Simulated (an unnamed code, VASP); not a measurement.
## TaS2 in two plane-wave programs

One calculation is typed for both programs; each brings its own data sets and cutoff. How far apart do they land? The cell comes out of the VASP series on this material, whose earlier steps may have relaxed, scaled or displaced it; both programs get it as it stands.

Program: the unnamed code. Level of theory: plane waves, with VASP 6.6.1 beside it; zone-centre phonons at PBEsol. Results are calculated unless marked as measured.

## (1) Starting point

It takes space group P6_3/mmc (No. 194, hexagonal). The conventional cell has a = 3.296 Å, b = 3.296 Å, c = 12.255 Å, α = 90.00°, β = 90.00°, γ = 120.00°. Nearest to Ta lie 6 S at 2.46 Å. S has 3 Ta at 2.46 Å nearest. Farther neighbours and most contacts between anions are not listed.

## (2) the unnamed code: zone-centre phonons, PBEsol

The unnamed code runs on its default PAW (the set named soft_2) files.

Second derivatives magnify differences that forces hide, and they need a tight electronic threshold.

Contents of input.yaml:

```yaml
crystal:
  lattice:
    - [3.2957885858, 0.0, 0.0]
    - [-1.6478942929, 2.8542366408, 0.0]
    - [0.0, 0.0, 12.2546584145]
  atoms:
    - { symbol: Ta, position: [0.0, 0.0, 0.25] }
    - { symbol: Ta, position: [0.0, 0.0, 0.75] }
    - { symbol: S, position: [0.3333333333, 0.6666666667, 0.1228084195] }
    - { symbol: S, position: [0.6666666667, 0.3333333333, 0.6228084195] }
    - { symbol: S, position: [0.3333333333, 0.6666666667, 0.3771915805] }
    - { symbol: S, position: [0.6666666667, 0.3333333333, 0.8771915805] }
hamiltonian:
  xc: pbesol
  pseudopotentials: { kind: paw }
kpoints:
  mp_grid: { grid: [11, 11, 3] }
scf:
  occupations: { method: methfessel_paxton, width: 0.2 }
phonons:
  method: dfpt
  qpoints: [[0, 0, 0]]
```

Command:

```
dft run input.yaml --threads 4 --pin off --max-ram 9216MiB --backend cpu --events-out ev --progress --plain --runs-dir out
```

Numbers of over 12 decimals in the logs are rounded to 6 here.

Log:

```text
Engine: dft, aarch64-unknown-linux-gnu
Pseudopotentials: kind: paw
Pseudopotential: Ta, paw, valence charge 13, recommended cutoff 420 eV (normal), Ta.paw
Pseudopotential: S, paw, valence charge 6, recommended cutoff 420 eV (normal), S.paw
Functional definition: PBEsol
  exchange = pbesol_x
  correlation = pbesol_c
Crystal: 6 atoms, lattice volume = 115.279 Å³
Basis set: ecut = 420 eV, 2321 PW (Γ), exchange–correlation on 48×48×180 points (8 copies of the dense FFT grid, shifted against one another)
Bands: 31, of which v1, the nominal top of the filled ones, is band 25 counted from 1 (24 counted from 0)
Symmetry: 24 space group operations
k-points: 102 of 363 (irreducible under 2 space group operations, time reversal used)
Non-local potential: Ta, projectors of the file, l = 0: 3, l = 1: 2, l = 2: 2, l = 3: 1
Non-local potential: S, projectors of the file, l = 0: 2, l = 1: 2, l = 2: 2
PAW form: soft (Blöchl's): semilocal exchange-correlation on the pseudo side does not see the compensation charge
PAW frozen core: Ta, regenerated for the run's functional, and the local potential with it (the file was generated under x = pbe(κ = 0.804, μ = 0.219515), c = pbe(β = 0.066725))
PAW frozen core: S, regenerated for the run's functional, and the local potential with it (the file was generated under x = pbe(κ = 0.804, μ = 0.219515), c = pbe(β = 0.066725))
PAW one-centre angular grid: Ta, 590 points (default); XC on 64 Gauss nodes
PAW one-centre angular grid: S, 110 points (default); XC on 64 Gauss nodes
Initial density: superposition of atomic densities (neutral atoms: chi_scale 0, normalization atom), corrected by the library's trained network
Initial wavefunctions: pseudopotential atomic-orbital guess
Functional: x = pbesol(κ = 0.804, μ = 0.123457), c = pbesol(β = 0.046)
SCF iter   1: F=—  HF=-23159.295125 eV  |F-HF|=—  |Δ(HF+E_count)|=         —  Δρ=6.36e-3  dr2=7.78e-2  ethr=1.77e-3  ⟨swp⟩=5.2  Hψ=14017  notcnv=0
preconditioner: auto → LDOS  [metal: Δε(μ)=0.007 eV  Ē_g=8.214 eV  σ=0.200 eV  W_gap=0.03  n_scr=26 (ndim 8)  ℏωp=20.2 eV  f_vac=0.012  D(μ)=4.71/eV (n_scr^D=52)  β→1.0]
SCF iter   2: F=—  HF=-23159.288441 eV  |F-HF|=—  |Δ(HF+E_count)|=   6.68e-3  S|Δr|=    0.00e0  Δρ=1.99e-3  dr2=2.37e-3  ethr=1.56e-4  ⟨swp⟩=2.4  Hψ=5315  notcnv=0
SCF iter   3: F=—  HF=-23159.288366 eV  |F-HF|=—  |Δ(HF+E_count)|=   7.49e-5  S|Δr|=    0.00e0  Δρ=6.74e-4  dr2=1.27e-3  ethr=4.75e-6  ⟨swp⟩=2.0  Hψ=4798  notcnv=0
SCF iter   4: F=—  HF=-23159.288130 eV  |F-HF|=—  |Δ(HF+E_count)|=   2.36e-4  S|Δr|=    0.00e0  Δρ=1.26e-4  dr2=1.66e-5  ethr=2.53e-6  ⟨swp⟩=2.0  Hψ=4127  notcnv=0
SCF iter   5: F=—  HF=-23159.288130 eV  |F-HF|=—  |Δ(HF+E_count)|=   8.14e-7  S|Δr|=    0.00e0  Δρ=3.28e-5  dr2=1.03e-6  ethr=3.31e-8  ⟨swp⟩=2.1  Hψ=4808  notcnv=0
SCF iter   6: F=—  HF=-23159.288132 eV  |F-HF|=—  |Δ(HF+E_count)|=   1.48e-6  S|Δr|=    0.00e0  Δρ=1.03e-5  dr2=1.57e-7  ethr=2.06e-9  ⟨swp⟩=2.0  Hψ=4764  notcnv=0
SCF iter   7: F=—  HF=-23159.288132 eV  |F-HF|=—  |Δ(HF+E_count)|=   2.48e-8  S|Δr|=    0.00e0  Δρ=3.55e-6  dr2=1.87e-8  ethr=3.14e-10  ⟨swp⟩=2.0  Hψ=4806  notcnv=0
SCF iter   8: F=—  HF=-23159.288132 eV  |F-HF|=—  |Δ(HF+E_count)|=   3.66e-9  S|Δr|=    0.00e0  Δρ=9.22e-7  dr2=5.40e-10  ethr=3.75e-11  ⟨swp⟩=2.0  Hψ=4433  notcnv=0
SCF iter   9: F=—  HF=-23159.288132 eV  |F-HF|=—  |Δ(HF+E_count)|=  2.18e-10  S|Δr|=    0.00e0  Δρ=1.57e-7  dr2=2.70e-11  ethr=1.08e-12  ⟨swp⟩=2.6  Hψ=4764  notcnv=0
SCF iter  10: F=-23159.288132 eV  HF=-23159.288132 eV  |F-HF|=7.28e-12  |Δ(HF+E_count)|=  7.28e-12  S|Δr|=    0.00e0  Δρ=2.18e-8  dr2=2.89e-13  ethr=1.00e-12  ⟨swp⟩=11.3  Hψ=16491  notcnv=0
SCF 1 converged in 10 iterations: F = -23159.288132 eV  dr2 = 2.89e-13
  greatest PAW one-centre occupation: 1.000 electrons in one spin orbital (limit 2), on the Ta atom at site 1 (counted from 0), in its partial waves of l = 0
DFPT response loops at Γ: preconditioner auto → Kerker (q_TF=auto, 2.374 Å⁻¹) (partly filled bands, converged f_vac=0.011); β = 1.00, the filter's whole step (`scf.mixing.beta` (0.50) is not read by the response loops under this deck's `scf.mixing.preconditioner`; to damp them name `kerker` or `kerker_dos`, under which they read `scf.mixing.beta`, and type it under 1.00, their step now; both keys bind the ground state too); Broyden in place of MSR1
SCF converged after 10 iterations
Stability not checked: this state was not tested for a lower state beside it, because cold or Methfessel-Paxton smearing, or corrected tetrahedra, fill the levels in a way that the test cannot read (fill_not_monotonic; see scf.lower_state_search)
Free energy (F): -23159.288132 eV
Harris-Foulkes:  -23159.288132 eV  (|F-HF|=7.28e-12)
Internal energy: -23159.284466 eV  (E = F + TS)
E sigma→0 (E₀):  -23159.287215 eV
Entropy (-TS):   -0.003666 eV (-0.611 meV/atom)
Fermi energy:    9.588296 eV
--- Per-component energies (eV) ---
  E_band       = -380.980909
  E_kinetic    = 1161.744833
  E_local      = -2920.532371  (includes V_loc(G=0)·N_el)
  E_nonlocal   = 148.722360
  E_hartree    = 1119.572660
  E_xc         = -819.999961
  E_vxc        = -759.080791  (∫ρ·V_xc dr)
  E_paw        = -18882.060204  (= ΣΔE_a)
  E_vpaw       = -250.980574  (= ΣTr[D̂ρ^β])
  E_aug_tail   = 0.000314  (compensation charges beyond the density's cutoff)
  E_ewald      = -2967.407186
  E_core_change = 0.675090  (= ΣΔE_core)
  E_smearing   = -0.003666  (= −TS)
  E_closure    = -0.000000  (closes the sum)
  Σ components = -23159.288132   (vs F -23159.288132, Δ=0.00e0)
--- Band table (eV; the first three rows and the last of 102) ---
  k-point 0: bands = [... 21 lower, 8.3452, 8.3452, 9.2737, 10.1423, 11.2460, 12.8343, 12.8343, 12.9749, ... 2 higher]
  k-point 1: bands = [... 21 lower, 8.3381, 8.3381, 8.5267, 10.6521, 11.1028, 12.8523, 12.8523, 12.9101, ... 2 higher]
  k-point 2: bands = [... 21 lower, 8.1638, 8.3074, 9.3226, 10.1086, 10.9159, 12.7282, 12.8457, 12.8607, ... 2 higher]
  k-point 101: bands = [... 21 lower, 7.1460, 8.0629, 8.3741, 9.4890, 9.5676, 12.5675, 12.9581, 13.5348, ... 2 higher]
--- Phonons (Γ-DFPT): 4 representative perturbations + reference, on 102 of 363 k-points (Σ response iterations 13) ---
  k mesh reduced under 2 symmetry operations, with k and −k counted as one. Each operation leaves every solved perturbation unchanged. A smaller set is not used because it would not reduce the number of displacements times k-points to solve
  ASR residual: 4.205e-5 → 0.000e0 eV/Å²; symmetrization residual: 3.562e-6 eV/Å²
  ASR residual per site (eV/Å²): 1.25e-6 1.25e-6 4.21e-5 4.21e-5 4.21e-5 4.21e-5
  Γ frequencies (cm⁻¹): 0.00 0.00 0.00 19.62 19.62 27.14 224.39 224.39 227.08 227.08 286.01 286.01 289.40 289.40 350.89 375.97 386.57 391.05
  non-analytic LO–TO correction: not included (Born effective charges unavailable; polar crystals: no LO–TO splitting at Γ)
--- Phonons (arbitrary-q DFPT): 1 explicit q-point ---
  q = [0, 0, 0] (of the zone-centre solve; hermiticity 2.80e-7, symmetrization 1.10e-7): -0.00 -0.00 0.00 19.62 19.62 27.14 224.39 224.39 227.08 227.08 286.01 286.01 289.40 289.40 350.89 375.97 386.57 391.05
  sum rule: each row above includes the acoustic sum rule's correction from the zone centre's row sums; it moved no ω² by more than (0.60 cm⁻¹)²
```

The job ended after 50 s (4 threads of Arm Neoverse V1, shared host; peak memory 1.4 GiB; 3.1 min of CPU time).

Reading the cycles: dr2 is the Hartree energy of the density residual (eV), the measure of convergence; HF is the Harris–Foulkes estimate of the energy, which meets the free energy F at convergence.

## (3) VASP: zone-centre phonons, PBEsol

The same cell, functional, mesh and smearing now go to VASP, with its own data sets and cutoff.

Lines of VASP's logs that name or quote its potential files are left out.

Contents of INCAR:

```
SYSTEM = TaS2
PREC = Accurate
ENCUT = 400
EDIFF = 1E-08
NELM = 100
ISMEAR = 1
SIGMA = 0.2
LREAL = .FALSE.
ALGO = Normal
GGA = PS
NBANDS = 29
LASPH = .TRUE.
LORBIT = 11
LWAVE = .FALSE.
LCHARG = .FALSE.
KPAR = 4
IBRION = 8
ISIF = 2
```

Contents of POSCAR:

```
TaS2
1.0
    3.2957885858      0.0000000000      0.0000000000
   -1.6478942929      2.8542366408      0.0000000000
    0.0000000000      0.0000000000     12.2546584145
Ta S
2 4
Direct
    0.0000000000      0.0000000000      0.2500000000
    0.0000000000      0.0000000000      0.7500000000
    0.3333333333      0.6666666667      0.1228084195
    0.6666666667      0.3333333333      0.6228084195
    0.3333333333      0.6666666667      0.3771915805
    0.6666666667      0.3333333333      0.8771915805
```

Contents of KPOINTS:

```
Automatic mesh
0
Gamma
11 11 3
0 0 0
```

Potentials, in the order of the species: Ta_pv and S (PBE family, release 64).

Command:

```
mpirun -np 4 vasp_std
```

Log:

```text
[banner, memory and clock lines left out]
running    4 mpi-ranks, on    1 nodes
 distrk:  each k-point on    1 cores,    4 groups
 distr:  one band on    1 cores,    1 groups

 POSCAR found type information on POSCAR TaS
 POSCAR found :  2 types and       6 ions
|                                                                             |
|               ----> ADVICE to this user running VASP <----                  |
|                                                                             |
|     You enforced a specific xc type in the INCAR file but a different       |
|     [... a line on the potential file left out ...]
|     I HOPE YOU KNOW WHAT YOU ARE DOING!                                     |
|                                                                             |

 LDA part: xc-table for (Slater+PW92), standard interpolation
 POSCAR, INCAR and KPOINTS ok, starting setup
 FFT: planning ... GRIDC
 FFT: planning ... GRID_SOFT
 FFT: planning ... GRID
 WAVECAR not read
 entering main loop
       N       E                     dE             d eps       ncg     rms          rms(c)
DAV:   1     0.306324184041E+03    0.30632E+03   -0.20696E+04  1960   0.122E+03
DAV:   2    -0.337180515839E+02   -0.34004E+03   -0.33029E+03  2296   0.323E+02
DAV:   3    -0.516880369653E+02   -0.17970E+02   -0.17706E+02  2311   0.705E+01
DAV:   4    -0.520933543609E+02   -0.40532E+00   -0.40399E+00  2408   0.110E+01
DAV:   5    -0.521011029642E+02   -0.77486E-02   -0.77429E-02  2295   0.158E+00    0.286E+01
DAV:   6    -0.495626281482E+02    0.25385E+01   -0.10141E+01  2181   0.169E+01    0.149E+01
DAV:   7    -0.493274857856E+02    0.23514E+00   -0.19793E+00  2290   0.663E+00    0.415E+00
DAV:   8    -0.492942282765E+02    0.33258E-01   -0.29923E-01  2284   0.304E+00    0.141E+00
DAV:   9    -0.492913884337E+02    0.28398E-02   -0.25732E-02  2400   0.788E-01    0.784E-01
DAV:  10    -0.492893968917E+02    0.19915E-02   -0.21045E-02  2358   0.781E-01    0.204E-01
DAV:  11    -0.492891371462E+02    0.25975E-03   -0.38675E-03  2289   0.324E-01    0.728E-02
DAV:  12    -0.492891217221E+02    0.15424E-04   -0.23189E-04  2254   0.980E-02    0.225E-02
DAV:  13    -0.492891346875E+02   -0.12965E-04   -0.22040E-05  2345   0.269E-02    0.210E-02
DAV:  14    -0.492891360343E+02   -0.13468E-05   -0.30524E-06  2233   0.821E-03    0.630E-03
DAV:  15    -0.492891362273E+02   -0.19298E-06   -0.37013E-07  2177   0.315E-03    0.103E-03
DAV:  16    -0.492891362335E+02   -0.62068E-08   -0.88647E-08  2190   0.154E-03
   1 F= -.49289136E+02 E0= -.49287831E+02  d E =-.391578E-02
 Linear response reoptimize wavefunctions to high precision
DAV:   1    -0.492891362275E+02    0.60222E-08   -0.94604E-09  2142   0.451E-04
DAV:   2    -0.492891362275E+02    0.25011E-10   -0.22130E-10  1408   0.863E-05
 Linear response DOF=           4
 Linear response progress:
  Degree of freedom:   1/  4
       N       E                     dE             d eps       ncg     rms          rms(c)
RMM:   1    -0.145755704166E+00   -0.14576E+00    0.11601E+01  7283   0.220E+01
RMM:   3    -0.173658900513E+00    0.34116E-03   -0.40722E-03 13174   0.277E-01    0.869E-02
RMM:   4    -0.172907409351E+00    0.75149E-03   -0.66152E-04 14182   0.118E-01    0.268E-02
RMM:   5    -0.172764589439E+00    0.14282E-03   -0.18686E-04 14856   0.328E-02    0.894E-03
RMM:   6    -0.172721048380E+00    0.43541E-04    0.35647E-07 14758   0.135E-02    0.544E-03
RMM:   7    -0.172722238078E+00   -0.11897E-05   -0.32127E-05 15014   0.606E-03    0.177E-03
RMM:   8    -0.172721307359E+00    0.93072E-06    0.16139E-06 15214   0.340E-03    0.609E-04
RMM:   9    -0.172721005820E+00    0.30154E-06   -0.13372E-05 15591   0.190E-03    0.188E-04
RMM:  10    -0.172720776234E+00    0.22959E-06   -0.49471E-06 16573   0.133E-03    0.873E-05
RMM:  11    -0.172721478039E+00   -0.70181E-06   -0.84523E-06 16293   0.102E-03    0.502E-05
RMM:  12    -0.172721380326E+00    0.97714E-07   -0.18279E-06 16454   0.870E-04    0.171E-05
RMM:  13    -0.172721541064E+00   -0.16074E-06   -0.31718E-06 17010   0.752E-04    0.112E-05
RMM:  14    -0.172721554532E+00   -0.13468E-07   -0.14956E-06 17227   0.689E-04    0.560E-06
RMM:  15    -0.172721740260E+00   -0.18573E-06   -0.30659E-06 17625   0.642E-04    0.544E-06
RMM:  16    -0.172721666796E+00    0.73464E-07   -0.17229E-06 17745   0.614E-04    0.280E-06
RMM:  17    -0.172721714986E+00   -0.48190E-07   -0.17789E-06 17904   0.594E-04    0.323E-06
RMM:  18    -0.172721655252E+00    0.59734E-07   -0.15346E-06 18021   0.581E-04    0.440E-06
RMM:  19    -0.172721681662E+00   -0.26411E-07   -0.16449E-06 18339   0.571E-04    0.367E-06
RMM:  20    -0.172721740147E+00   -0.58485E-07   -0.20562E-06 18410   0.565E-04    0.301E-06
RMM:  21    -0.172721698070E+00    0.42078E-07   -0.16140E-06 18623   0.560E-04    0.354E-06
RMM:  22    -0.172721778992E+00   -0.80923E-07   -0.23389E-06 18649   0.558E-04    0.349E-06
 first order change of Fermi-energy  -0.13984E-03
 force on displaced ion       1 direction 1 : -14.492   0.002   0.000
 Linear response progress:
  Degree of freedom:   2/  4
       N       E                     dE             d eps       ncg     rms          rms(c)
RMM:   1    -0.211380095693E+00   -0.21138E+00    0.11999E+01  2698   0.222E+01
RMM:   2    -0.240938102482E+00   -0.29558E-01   -0.49045E-02  3671   0.134E+00    0.184E-01
RMM:   3    -0.240636171908E+00    0.30193E-03   -0.85940E-03  4400   0.355E-01    0.965E-02
RMM:   4    -0.240147484146E+00    0.48869E-03   -0.75051E-04  4729   0.133E-01    0.801E-02
RMM:   5    -0.239907382228E+00    0.24010E-03   -0.17509E-04  4794   0.469E-02    0.557E-02
RMM:   6    -0.239466827254E+00    0.44055E-03   -0.81788E-05  4474   0.407E-02    0.244E-02
RMM:   7    -0.239381044697E+00    0.85783E-04   -0.81247E-06  5137   0.141E-02    0.872E-03
RMM:   8    -0.239394567177E+00   -0.13522E-04   -0.48181E-06  4488   0.956E-03    0.194E-03
RMM:   9    -0.239400425454E+00   -0.58583E-05   -0.12999E-06  5072   0.273E-03    0.123E-03
RMM:  10    -0.239401801160E+00   -0.13757E-05    0.18684E-07  5368   0.133E-03    0.660E-04
RMM:  11    -0.239401759377E+00    0.41783E-07   -0.20194E-07  5312   0.105E-03    0.567E-05
RMM:  12    -0.239401680529E+00    0.78848E-07    0.46570E-07  5568   0.821E-04    0.330E-05
RMM:  13    -0.239401557446E+00    0.12308E-06    0.49894E-07  5760   0.748E-04    0.294E-05
RMM:  14    -0.239401555558E+00    0.18885E-08    0.39409E-07  5908   0.718E-04    0.140E-05
[...]
RMM:  20    -0.239401477493E+00    0.21790E-07    0.12495E-06  6317   0.682E-04    0.115E-06
RMM:  21    -0.239401460965E+00    0.16528E-07    0.14348E-06  6362   0.681E-04    0.143E-06
RMM:  22    -0.239401446391E+00    0.14574E-07    0.16337E-06  6415   0.681E-04    0.143E-06
RMM:  23    -0.239401441765E+00    0.46257E-08    0.17041E-06  6436   0.681E-04    0.187E-06
RMM:  24    -0.239401437212E+00    0.45529E-08    0.16774E-06  6485   0.681E-04    0.180E-06
RMM:  25    -0.239401417599E+00    0.19614E-07    0.22017E-06  6502   0.680E-04    0.207E-06
RMM:  26    -0.239401405336E+00    0.12263E-07    0.20903E-06  6553   0.680E-04    0.222E-06
RMM:  27    -0.239401394117E+00    0.11219E-07    0.24475E-06  6563   0.680E-04    0.198E-06
 first order change of Fermi-energy   0.24283E-03
 force on displaced ion       1 direction 3 :  -0.000  -0.000 -22.648
 Linear response progress:
  Degree of freedom:   3/  4
       N       E                     dE             d eps       ncg     rms          rms(c)
RMM:   1    -0.961890698670E-01   -0.96189E-01    0.16331E-02 24993   0.164E+00
RMM:   2    -0.961762498989E-01    0.12820E-04   -0.37095E-03 16780   0.300E-01    0.117E-01
RMM:   3    -0.965283531267E-01   -0.35210E-03   -0.60986E-04 19731   0.862E-02    0.644E-02
RMM:   4    -0.969724097873E-01   -0.44406E-03   -0.18430E-04 17899   0.535E-02    0.145E-02
RMM:   5    -0.969214479856E-01    0.50962E-04   -0.19054E-05 18964   0.160E-02    0.756E-03
RMM:   6    -0.969109864598E-01    0.10462E-04   -0.17441E-06 20825   0.624E-03    0.719E-03
RMM:   7    -0.969037643171E-01    0.72221E-05   -0.98667E-07 20410   0.357E-03    0.169E-03
RMM:   8    -0.969172378226E-01   -0.13474E-04   -0.25515E-06 19651   0.187E-03    0.601E-04
RMM:   9    -0.969173954894E-01   -0.15767E-06    0.36478E-06 21674   0.733E-04    0.281E-04
RMM:  10    -0.969161579719E-01    0.12375E-05    0.19758E-07 22007   0.499E-04    0.764E-05
RMM:  11    -0.969161288845E-01    0.29087E-07   -0.70027E-07 24427   0.428E-04    0.391E-05
RMM:  12    -0.969160995700E-01    0.29315E-07    0.40882E-09 24687   0.410E-04    0.145E-05
RMM:  13    -0.969161222362E-01   -0.22666E-07    0.56549E-09 24718   0.408E-04    0.575E-06
RMM:  14    -0.969161288440E-01   -0.66078E-08    0.75606E-08 25173   0.406E-04    0.329E-06
 first order change of Fermi-energy   0.57700E-05
 force on displaced ion       3 direction 1 :  -6.666   0.009  -0.001
 Linear response progress:
  Degree of freedom:   4/  4
       N       E                     dE             d eps       ncg     rms          rms(c)
RMM:   1    -0.148103709704E+00   -0.14810E+00    0.21795E-02  5704   0.175E+00
RMM:   2    -0.144596909041E+00    0.35068E-02   -0.47830E-03  3974   0.341E-01    0.293E-01
RMM:   3    -0.146555800470E+00   -0.19589E-02   -0.23652E-03  4538   0.173E-01    0.268E-01
RMM:   4    -0.144540785989E+00    0.20150E-02   -0.11939E-03  4421   0.111E-01    0.154E-01
RMM:   5    -0.144619403106E+00   -0.78617E-04   -0.12224E-04  4100   0.464E-02    0.398E-02
RMM:   6    -0.144656862627E+00   -0.37460E-04   -0.17220E-05  4599   0.178E-02    0.800E-03
RMM:   7    -0.144636024630E+00    0.20838E-04    0.22909E-06  4287   0.684E-03    0.266E-03
RMM:   8    -0.144634999766E+00    0.10249E-05   -0.24962E-07  4675   0.251E-03    0.123E-03
RMM:   9    -0.144638039947E+00   -0.30402E-05    0.20185E-06  4829   0.106E-03    0.236E-04
RMM:  10    -0.144638691323E+00   -0.65138E-06    0.36739E-06  5249   0.575E-04    0.118E-04
RMM:  11    -0.144638497810E+00    0.19351E-06    0.37360E-06  5383   0.456E-04    0.736E-05
RMM:  12    -0.144638545655E+00   -0.47846E-07    0.27324E-06  5527   0.438E-04    0.223E-05
RMM:  13    -0.144638526736E+00    0.18919E-07    0.30703E-06  5746   0.428E-04    0.666E-06
RMM:  14    -0.144638520059E+00    0.66779E-08    0.28469E-06  5747   0.426E-04    0.280E-06
RMM:  15    -0.144638527009E+00   -0.69503E-08    0.31663E-06  5878   0.425E-04    0.217E-06
RMM:  16    -0.144638522171E+00    0.48378E-08    0.30314E-06  5856   0.425E-04    0.995E-07
RMM:  17    -0.144638523670E+00   -0.14988E-08    0.31585E-06  5970   0.425E-04    0.291E-07
RMM:  18    -0.144638524657E+00   -0.98741E-09    0.31857E-06  5978   0.425E-04    0.209E-07
RMM:  19    -0.144638523848E+00    0.80891E-09    0.33430E-06  6069   0.425E-04    0.933E-08
 first order change of Fermi-energy  -0.18145E+00
 force on displaced ion       3 direction 3 :  -0.000  -0.000 -14.827
 Linear response finished
```

Hardware: 4 MPI ranks of Intel Xeon Platinum 8488C (Sapphire Rapids), shared host.

(Part 1 of 2 ends here.)

[Lines on the potential files, build, host, timing and source positions are cut from VASP's logs without a mark.]

[Logs are printed without paths, hosts, clocks, repeated set-up lines and the standing remarks that a program may print on its own settings, such as how far it seeks lower states.]

[Hosts, paths, dates, database ids (printed as entryN), source tags and the programs' standing remarks are cut or masked in the printed files.]
